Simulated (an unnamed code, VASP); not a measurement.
# AlAs: VASP beside the unnamed code, part 2 of 2

Wanted: the spread between two codes on one cell, functional and k mesh.

VASP 6.6.1 and the unnamed code.

So far: The starting structure; the unnamed code: zone-centre phonons, PBEsol.

## 3. VASP: zone-centre phonons, PBEsol

Level of this step: PBEsol; plane waves and PAW (As, Al) (VASP).

The same cell, functional and mesh now go to VASP, with its own data sets and cutoff.

Lines of VASP's logs that name or quote its potential files are left out.

File INCAR:

```
SYSTEM = AlAs
PREC = Accurate
ENCUT = 450
EDIFF = 1E-08
NELM = 100
ISMEAR = 0
SIGMA = 0.03
LREAL = .FALSE.
ALGO = Normal
GGA = PS
NBANDS = 10
LORBIT = 11
LWAVE = .FALSE.
LCHARG = .FALSE.
KPAR = 8
IBRION = 8
LEPSILON = .TRUE.
LPEAD = .TRUE.
ISIF = 2
```

File POSCAR:

```
AlAs
1.0
    0.0000000000      2.8407911667      2.8407911667
    2.8407911667      0.0000000000      2.8407911667
    2.8407911667      2.8407911667      0.0000000000
As Al
1 1
Direct
    0.7500000000      0.7500000000      0.7500000000
    0.0000000000      0.0000000000      0.0000000000
```

File KPOINTS:

```
Automatic mesh
0
Gamma
10 10 10
0 0 0
```

PAW data sets: As and Al (PBE family, release 64).

The run is started by

```
> mpirun -np 8 vasp_std
```

Numbers of over 12 decimals in the logs are rounded to 6 here.

The log of the run:

```text
[banner, memory and clock lines left out]
running    8 mpi-ranks, on    1 nodes
 distrk:  each k-point on    1 cores,    8 groups
 distr:  one band on    1 cores,    1 groups

 POSCAR found type information on POSCAR AsAl
 POSCAR found :  2 types and       2 ions
|                                                                             |
|           W    W    AA    RRRRR   N    N  II  N    N   GGGG   !!!           |
|           W    W   A  A   R    R  NN   N  II  NN   N  G    G  !!!           |
|           W    W  A    A  R    R  N N  N  II  N N  N  G       !!!           |
|           W WW W  AAAAAA  RRRRR   N  N N  II  N  N N  G  GGG   !            |
|           WW  WW  A    A  R   R   N   NN  II  N   NN  G    G                |
|           W    W  A    A  R    R  N    N  II  N    N   GGGG   !!!           |
|                                                                             |
|     For optimal performance we recommend to set                             |
|       NCORE = 2 up to number-of-cores-per-socket                            |
|     NCORE specifies how many cores store one orbital (NPAR=cpu/NCORE).      |
|     This setting can greatly improve the performance of VASP for DFT.       |
|     The default, NCORE=1 might be grossly inefficient on modern             |
|     multi-core architectures or massively parallel machines. Do your        |
|     Unfortunately you need to use the default for GW and RPA                |
|     calculations (for HF NCORE is supported but not extensively tested      |
|     yet).                                                                   |
|                                                                             |

|                                                                             |
|               ----> ADVICE to this user running VASP <----                  |
|                                                                             |
|     You enforced a specific xc type in the INCAR file but a different       |
|     [... a line on the potential file left out ...]
|     I HOPE YOU KNOW WHAT YOU ARE DOING!                                     |
|                                                                             |

 LDA part: xc-table for (Slater+PW92), standard interpolation
 POSCAR, INCAR and KPOINTS ok, starting setup
 FFT: planning ... GRIDC
 FFT: planning ... GRID_SOFT
 FFT: planning ... GRID
 WAVECAR not read
 entering main loop
       N       E                     dE             d eps       ncg     rms          rms(c)
DAV:   1     0.105857714162E+02    0.10586E+02   -0.27757E+03   948   0.526E+02
DAV:   2    -0.950741297813E+01   -0.20093E+02   -0.19099E+02  1260   0.832E+01
DAV:   3    -0.103254664616E+02   -0.81805E+00   -0.81657E+00  1200   0.173E+01
DAV:   4    -0.103306887609E+02   -0.52223E-02   -0.52221E-02  1128   0.159E+00
DAV:   5    -0.103307657756E+02   -0.77015E-04   -0.77014E-04  1114   0.187E-01    0.324E+00
DAV:   6    -0.101127803942E+02    0.21799E+00   -0.36600E-01  1004   0.232E+00    0.184E+00
DAV:   7    -0.100669418864E+02    0.45839E-01   -0.17485E-01  1114   0.172E+00    0.650E-01
DAV:   8    -0.100651684446E+02    0.17734E-02   -0.11101E-02   996   0.522E-01    0.941E-02
DAV:   9    -0.100651845626E+02   -0.16118E-04   -0.50641E-04  1070   0.129E-01    0.466E-02
DAV:  10    -0.100652334288E+02   -0.48866E-04   -0.61439E-05  1050   0.464E-02    0.605E-03
DAV:  11    -0.100652350133E+02   -0.15845E-05   -0.45844E-06  1142   0.111E-02    0.523E-03
DAV:  12    -0.100652349337E+02    0.79611E-07   -0.17717E-06  1028   0.587E-03    0.317E-03
DAV:  13    -0.100652349323E+02    0.13731E-08   -0.17563E-07  1022   0.200E-03    0.117E-03
DAV:  14    -0.100652349427E+02   -0.10344E-07   -0.37240E-08  1024   0.877E-04    0.186E-04
DAV:  15    -0.100652349390E+02    0.36763E-08   -0.54029E-10   526   0.166E-04
   1 F= -.10065235E+02 E0= -.10065235E+02  d E =-.106369E-15
 Linear response reoptimize wavefunctions to high precision
DAV:   1    -0.100652349366E+02    0.24388E-08   -0.86965E-11   562   0.582E-05
DAV:   2    -0.100652349366E+02   -0.98339E-11   -0.85053E-12   528   0.219E-05
 Linear response to external field (no local field effect), progress :
  Direction:   1
       N       E                     dE             d eps       ncg     rms          rms(c)
RMM:   1    -0.138198071511E+01   -0.13820E+01   -0.59445E+00   546   0.354E+00
RMM:   2    -0.141339570925E+01   -0.31415E-01   -0.15018E-02   564   0.634E-01
RMM:   3    -0.141351315355E+01   -0.11744E-03   -0.19961E-04   564   0.768E-02
RMM:   4    -0.141351501576E+01   -0.18622E-05   -0.66341E-06   564   0.137E-02
RMM:   5    -0.141351508608E+01   -0.70319E-07   -0.30788E-07   564   0.297E-03
RMM:   6    -0.141351508723E+01   -0.11449E-08   -0.89744E-09   549   0.648E-04
 change of polarisation eV/A/(eV/A) component  1 :     2.827     1.580     0.307
 dielectric tensor                  component  1 :    12.157     6.236     1.213
 Linear response to external field (no local field effect), progress :
  Direction:   2
       N       E                     dE             d eps       ncg     rms          rms(c)
RMM:   1    -0.144718978427E+01   -0.14472E+01   -0.62165E+00   556   0.361E+00
RMM:   2    -0.147977867104E+01   -0.32589E-01   -0.17811E-02   564   0.671E-01
[...]
Linear response to external field, progress :
  Direction:   1
       N       E                     dE             d eps       ncg     rms          rms(c)
RMM:   1    -0.113364588798E+01   -0.11336E+01   -0.47833E+00  1950   0.322E+00
RMM:   2    -0.116055948595E+01   -0.26914E-01   -0.13053E-02  2052   0.582E-01    0.147E+00
RMM:   3    -0.111168300287E+01    0.48876E-01   -0.35964E-02  5131   0.845E-01    0.820E-01
RMM:   4    -0.115269253469E+01   -0.41010E-01   -0.36886E-02  7195   0.906E-01    0.156E-01
RMM:   5    -0.116945644288E+01   -0.16764E-01   -0.11037E-03  5304   0.207E-01    0.225E-02
RMM:   6    -0.117004532020E+01   -0.58888E-03   -0.32425E-05  6672   0.316E-02    0.134E-02
RMM:   7    -0.117072485772E+01   -0.67954E-03   -0.71357E-06  5779   0.174E-02    0.121E-03
RMM:   8    -0.117073539517E+01   -0.10537E-04   -0.32197E-07  6510   0.211E-03    0.473E-04
RMM:   9    -0.117073156716E+01    0.38280E-05   -0.65585E-09  6329   0.893E-04    0.941E-05
RMM:  10    -0.117073436672E+01   -0.27996E-05    0.17216E-08  6320   0.160E-04    0.521E-05
RMM:  11    -0.117073318175E+01    0.11850E-05    0.18529E-08  4903   0.487E-05    0.507E-06
 change of polarisation eV/A/(eV/A) component  1 :     2.150     0.616     0.357
 dielectric tensor                  component  1 :     9.484     2.429     1.407
 Linear response to external field, progress :
  Direction:   2
       N       E                     dE             d eps       ncg     rms          rms(c)
RMM:   1    -0.113363725830E+01   -0.11336E+01   -0.47832E+00  1950   0.322E+00
RMM:   2    -0.116055907835E+01   -0.26922E-01   -0.13056E-02  2052   0.582E-01    0.147E+00
RMM:   3    -0.111168356855E+01    0.48876E-01   -0.36006E-02  5131   0.845E-01    0.820E-01
RMM:   4    -0.115269394304E+01   -0.41010E-01   -0.36931E-02  7195   0.906E-01    0.156E-01
RMM:   5    -0.116945664957E+01   -0.16763E-01   -0.11059E-03  5307   0.207E-01    0.225E-02
RMM:   6    -0.117004543921E+01   -0.58879E-03   -0.32802E-05  6671   0.316E-02    0.134E-02
RMM:   7    -0.117072475568E+01   -0.67932E-03   -0.72033E-06  5780   0.174E-02    0.121E-03
RMM:   8    -0.117073538023E+01   -0.10625E-04   -0.35108E-07  6512   0.211E-03    0.473E-04
RMM:   9    -0.117073151717E+01    0.38631E-05   -0.30769E-08  6334   0.892E-04    0.948E-05
RMM:  10    -0.117073431919E+01   -0.28020E-05   -0.41693E-08  6318   0.161E-04    0.521E-05
RMM:  11    -0.117073320665E+01    0.11125E-05    0.38716E-08  4842   0.478E-05    0.838E-06
 change of polarisation eV/A/(eV/A) component  2 :     0.543     2.150     0.351
 dielectric tensor                  component  2 :     2.144     9.484     1.386
 Linear response to external field, progress :
  Direction:   3
       N       E                     dE             d eps       ncg     rms          rms(c)
RMM:   1    -0.113371167660E+01   -0.11337E+01   -0.47839E+00  1950   0.322E+00
RMM:   2    -0.116055783460E+01   -0.26846E-01   -0.13059E-02  2052   0.582E-01    0.147E+00
RMM:   3    -0.111168240433E+01    0.48875E-01   -0.36016E-02  5132   0.845E-01    0.820E-01
RMM:   4    -0.115268935635E+01   -0.41007E-01   -0.36914E-02  7193   0.906E-01    0.156E-01
RMM:   5    -0.116945824983E+01   -0.16769E-01   -0.11035E-03  5304   0.207E-01    0.225E-02
RMM:   6    -0.117004466436E+01   -0.58641E-03   -0.32315E-05  6668   0.316E-02    0.134E-02
RMM:   7    -0.117072478755E+01   -0.68012E-03   -0.71181E-06  5777   0.173E-02    0.121E-03
RMM:   8    -0.117073536147E+01   -0.10574E-04   -0.32729E-07  6513   0.211E-03    0.473E-04
RMM:   9    -0.117073151756E+01    0.38439E-05   -0.25324E-08  6325   0.892E-04    0.946E-05
RMM:  10    -0.117073431765E+01   -0.28001E-05   -0.43089E-08  6322   0.161E-04    0.522E-05
RMM:  11    -0.117073319637E+01    0.11213E-05    0.36630E-08  4834   0.477E-05    0.807E-06
 change of polarisation eV/A/(eV/A) component  3 :     0.445     0.527     2.150
 dielectric tensor                  component  3 :     1.757     2.078     9.484
 Linear response DOF=           2
 Linear response progress:
  Degree of freedom:   1/  2
       N       E                     dE             d eps       ncg     rms          rms(c)
RMM:   1    -0.447570165897E-01   -0.44757E-01    0.87493E-02  7736   0.116E+00
RMM:   2    -0.449691690368E-01   -0.21215E-03   -0.97115E-04  5429   0.191E-01    0.853E-02
RMM:   3    -0.451216215740E-01   -0.15245E-03   -0.94293E-05  5614   0.416E-02    0.488E-02
RMM:   4    -0.455115228882E-01   -0.38990E-03   -0.78027E-05  5545   0.379E-02    0.617E-03
RMM:   5    -0.455045415155E-01    0.69814E-05   -0.55676E-06  5772   0.741E-03    0.211E-03
RMM:   6    -0.454988460927E-01    0.56954E-05   -0.50022E-08  5943   0.107E-03    0.129E-03
RMM:   7    -0.454952219082E-01    0.36242E-05   -0.90530E-08  5799   0.550E-04    0.162E-04
RMM:   8    -0.454949123346E-01    0.30957E-06   -0.38552E-08  5998   0.124E-04    0.341E-05
RMM:   9    -0.454950164770E-01   -0.10414E-06    0.83844E-09  5932   0.404E-05    0.677E-06
RMM:  10    -0.454950284950E-01   -0.12018E-07    0.10754E-08  6320   0.952E-06    0.415E-06
RMM:  11    -0.454950331929E-01   -0.46979E-08    0.19131E-08  5565   0.564E-06    0.123E-06
 first order change of Fermi-energy   0.14049E-02
 force on displaced ion       1 direction 1 :  -9.109   0.000   0.000
 Born effective charge ion    1 direction 1 :  -2.143   0.000   0.000
 Linear response progress:
  Degree of freedom:   2/  2
       N       E                     dE             d eps       ncg     rms          rms(c)
RMM:   1    -0.700459811191E-02   -0.70046E-02    0.12650E-03  8139   0.535E-01
RMM:   2    -0.594400216943E-02    0.10606E-02   -0.56537E-04  5326   0.134E-01    0.474E-02
RMM:   3    -0.586872797914E-02    0.75274E-04   -0.15579E-05  5604   0.278E-02    0.293E-02
RMM:   4    -0.582177088495E-02    0.46957E-04   -0.31931E-05  5462   0.229E-02    0.215E-03
RMM:   5    -0.581163598529E-02    0.10135E-04   -0.21374E-06  5780   0.313E-03    0.848E-04
RMM:   6    -0.580764763985E-02    0.39883E-05   -0.46122E-07  5714   0.119E-03    0.292E-04
RMM:   7    -0.580712811508E-02    0.51952E-06   -0.24323E-07  5799   0.338E-04    0.682E-05
RMM:   8    -0.580710838386E-02    0.19731E-07   -0.82355E-09  5875   0.690E-05    0.274E-05
RMM:   9    -0.580710271361E-02    0.56702E-08    0.21596E-08  5881   0.273E-05    0.402E-06
 first order change of Fermi-energy  -0.11395E-02
 force on displaced ion       2 direction 1 :  -9.112  -0.000  -0.000
 Born effective charge ion    2 direction 1 :   2.142   0.000   0.000
 Born effective charges drift removed
 Linear response finished
```

OUTCAR, selected parts (step 3):

```text
ion  position               nearest neighbor table
   1  0.750  0.750  0.750-   2 2.46   2 2.46   2 2.46   2 2.46
   2  0.000  0.000  0.000-   1 2.46   1 2.46   1 2.46   1 2.46

  LATTYP: Found a face centered cubic cell.
 ALAT       =     5.6815823334

 Subroutine GETGRP returns: Found 24 space group operations
 (whereof 24 operations were pure point group operations)

The static configuration has the point symmetry T_d .

 Found     47 irreducible k-points:

   k-points           NKPTS =     47   k-points in BZ     NKDIM =     47   number of bands    NBANDS=     10

   dimension x,y,z NGX =    28 NGY =   28 NGZ =   28
   dimension x,y,z NGXF=    56 NGYF=   56 NGZF=   56

   ENCUT  =  450.0 eV  33.07 Ry    5.75 a.u.   6.95  6.95  6.95*2*pi/ulx,y,z

   NELECT =       8.0000    total number of electrons

 k-points in reciprocal lattice and weights: Automatic mesh
   0.00000000  0.00000000  0.00000000       0.001
   0.10000000  0.00000000  0.00000000       0.008
   0.20000000  0.00000000  0.00000000       0.008
   0.30000000  0.00000000  0.00000000       0.008
   0.40000000  0.00000000  0.00000000       0.008
   0.50000000  0.00000000  0.00000000       0.004
   0.10000000  0.10000000  0.00000000       0.006
   0.20000000  0.10000000  0.00000000       0.024
   0.30000000  0.10000000  0.00000000       0.024
[...]
-0.30000000  0.40000000  0.20000000       0.024
  -0.30000000  0.50000000  0.20000000       0.012

 average (electrostatic) potential at core
       1 -49.5157       2 -76.0518

  Total        0.0010545      0.0010545      0.0010545      0.0000000      0.0000000     -0.0000000
  in kB        0.0368493      0.0368493      0.0368493      0.0000000      0.0000000     -0.0000000
  external PRESSURE =       0.0368493 kB  Pullay stress =       0.0000000 kB

  energy-cutoff  :      450.00
  volume of cell :       45.85
      direct lattice vectors                 reciprocal lattice vectors
     0.000000000  2.840791167  2.840791167    -0.176007306  0.176007306  0.176007306
     2.840791167  0.000000000  2.840791167     0.176007306 -0.176007306  0.176007306
     2.840791167  2.840791167  0.000000000     0.176007306  0.176007306 -0.176007306

 POSITION                                       TOTAL-FORCE (eV/Angst)
 -----------------------------------------------------------------------------------
      4.26119      4.26119      4.26119         0.000000      0.000000      0.000000
      0.00000      0.00000      0.00000        -0.000000     -0.000000     -0.000000
 -----------------------------------------------------------------------------------
    total drift:                               -0.000000     -0.000000     -0.000000

 MACROSCOPIC STATIC DIELECTRIC TENSOR (including local field effects in DFT)
 ------------------------------------------------------
           9.483591     0.000000     0.000000
          -0.000000     9.483591     0.000000
           0.000000     0.000000     9.483591
 ------------------------------------------------------

 PIEZOELECTRIC TENSOR (including local field effects)  for field in x, y, z        (C/m^2)
          XX          YY          ZZ          XY          YZ          ZX
  --------------------------------------------------------------------------------
  x     0.00000     0.00000     0.00000     0.00000     0.66953     0.00000
  y     0.00000    -0.00000     0.00000     0.00000     0.00000     0.66953
  z    -0.00000    -0.00000     0.00000     0.66953     0.00000     0.00000

 BORN EFFECTIVE CHARGES (including local field effects) (in |e|, cummulative output)
 ---------------------------------------------------------------------------------
 ion    1
    1    -2.14453     0.00000     0.00000
    2     0.00000    -2.14453     0.00000
    3    -0.00000    -0.00000    -2.14453
 ion    2
    1     2.14453    -0.00000    -0.00000
    2     0.00000     2.14453    -0.00000
    3     0.00000     0.00000     2.14453

 Eigenvectors and eigenvalues of the dynamical matrix
 ----------------------------------------------------

   1 f  =   10.595018 THz    66.570463 2PiTHz  353.411766 cm-1    43.817455 meV
             X         Y         Z           dx          dy          dz
      4.261187  4.261187  4.261187    -0.514504    0.000000    0.000000
      0.000000  0.000000  0.000000     0.857488   -0.000000    0.000000

   2 f  =   10.595018 THz    66.570463 2PiTHz  353.411766 cm-1    43.817455 meV
             X         Y         Z           dx          dy          dz
      4.261187  4.261187  4.261187     0.000000    0.000000   -0.514504
      0.000000  0.000000  0.000000     0.000000    0.000000    0.857488

   3 f  =   10.595018 THz    66.570463 2PiTHz  353.411766 cm-1    43.817455 meV
             X         Y         Z           dx          dy          dz
      4.261187  4.261187  4.261187     0.000000   -0.514504   -0.000000
      0.000000  0.000000  0.000000     0.000000    0.857488    0.000000

   4 f/i=    0.000679 THz     0.004267 2PiTHz    0.022653 cm-1     0.002809 meV
             X         Y         Z           dx          dy          dz
      4.261187  4.261187  4.261187     0.000000    0.000000    0.857488
      0.000000  0.000000  0.000000     0.000000    0.000000    0.514504

   5 f/i=    0.000679 THz     0.004267 2PiTHz    0.022653 cm-1     0.002809 meV
             X         Y         Z           dx          dy          dz
      4.261187  4.261187  4.261187    -0.430985   -0.741308    0.000000
      0.000000  0.000000  0.000000    -0.258597   -0.444795    0.000000

   6 f/i=    0.000679 THz     0.004267 2PiTHz    0.022653 cm-1     0.002809 meV
             X         Y         Z           dx          dy          dz
      4.261187  4.261187  4.261187     0.741308   -0.430985    0.000000
      0.000000  0.000000  0.000000     0.444795   -0.258597    0.000000

 MACROSCOPIC STATIC DIELECTRIC TENSOR IONIC CONTRIBUTION
 ------------------------------------------------------
           1.992193    -0.000000     0.000000
          -0.000000     1.992193     0.000000
           0.000000     0.000000     1.992193
 ------------------------------------------------------

 ELASTIC MODULI CONTR FROM IONIC RELAXATION (kBar)
 Direction    XX          YY          ZZ          XY          YZ          ZX
 --------------------------------------------------------------------------------
 XX          -0.0000      0.0000      0.0000      0.0000     -0.0000      0.0000
 YY           0.0000     -0.0000     -0.0000      0.0000      0.0000      0.0000
 ZZ           0.0000     -0.0000     -0.0000     -0.0000      0.0000      0.0000
 XY           0.0000      0.0000     -0.0000   -226.1014      0.0000      0.0000
 YZ          -0.0000      0.0000      0.0000      0.0000   -226.1014      0.0000
 ZX           0.0000      0.0000      0.0000      0.0000      0.0000   -226.1014
 --------------------------------------------------------------------------------

 PIEZOELECTRIC TENSOR IONIC CONTR  for field in x, y, z        (C/m^2)
          XX          YY          ZZ          XY          YZ          ZX
  --------------------------------------------------------------------------------
  x    -0.00000     0.00000     0.00000     0.00000    -0.63152     0.00000
  y     0.00000     0.00000     0.00000     0.00000     0.00000    -0.63152
  z     0.00000     0.00000    -0.00000    -0.63152    -0.00000    -0.00000
```

Energies printed during the response cycles are not total energies of the cell. The dielectric response converges more slowly with the mesh than energies do, so tensor and charges may still move on a finer one.

## 4. Side by side

Known differences besides the PAW data sets themselves: the data sets hold 18 valence electrons in the unnamed code (default PAW (the set named soft_2) files) and 8 in VASP; the cutoff is 420 eV in the unnamed code and 450 eV in VASP; the unnamed code makes its cores anew for this functional, VASP keeps those of its PBE data sets; VASP leaves aspherical gradient terms in its spheres out (LASPH is not set), the unnamed code keeps them. Total energies have different zeros and are not compared.

Both answers:

| quantity | unnamed code | VASP | difference |
| --- | --- | --- | --- |
| ε∞ xx | 9.54 | 9.48 | +0.58 % |
| ε∞ yy | 9.54 | 9.48 | +0.58 % |
| ε∞ zz | 9.54 | 9.48 | +0.58 % |
| Born charge of As1 (mean of the diagonal) (e) | -2.16 | -2.14 | -0.01 |
| Born charge of Al2 (mean of the diagonal) (e) | 2.16 | 2.14 | +0.01 |
| mode 4 to 6 (cm⁻¹) | 351.5 | 353.4 | -0.54 % |

## 5. Further runs

An all-electron run, which needs no data sets, serves as referee.

| run | difference in mode 4 to 6 (%) |
| --- | --- |
| as above | -0.54 |
| unnamed code's all-electron LAPW method | -0.59 |

The further unnamed-code run took 34 s on 4 threads of Arm Neoverse V1, shared host.

## 6. Results

```
difference in mode 4 to 6 (zone-centre phonons, PBEsol) : -0.54 %
difference in ε∞ xx (zone-centre phonons, PBEsol)       : +0.6 %
```

In words: The difference in mode 4 to 6 is -0.54 % (zone-centre phonons, PBEsol), within the 3 % picked in this series as the mark of a large difference. Among the rows given in per cent, the largest difference of the zone-centre phonons, PBEsol pair is in ε∞ xx, +0.6 %; the dielectric tensor converges slowly with the mesh, which the unnamed code refines and VASP takes as typed. For zone-centre phonons, PBEsol: no further run halves the difference in mode 4 to 6; only the unnamed code's side was varied. The all-electron run, which needs no data set, lies 0.59 % from VASP and 0.048 % from the unnamed code's PAW result, so it sides with the unnamed code. Differences of this kind measure data sets and numerical settings, not the functional's error against experiment.

[Lines on the potential files, build, host, timing and source positions are cut from VASP's logs without a mark.]

[Logs are printed without paths, hosts, clocks, repeated set-up lines and the standing remarks that a program may print on its own settings, such as how far it seeks lower states.]

[Hosts, paths, dates, database ids (printed as entryN), source tags and the programs' standing remarks are cut or masked in the printed files.]
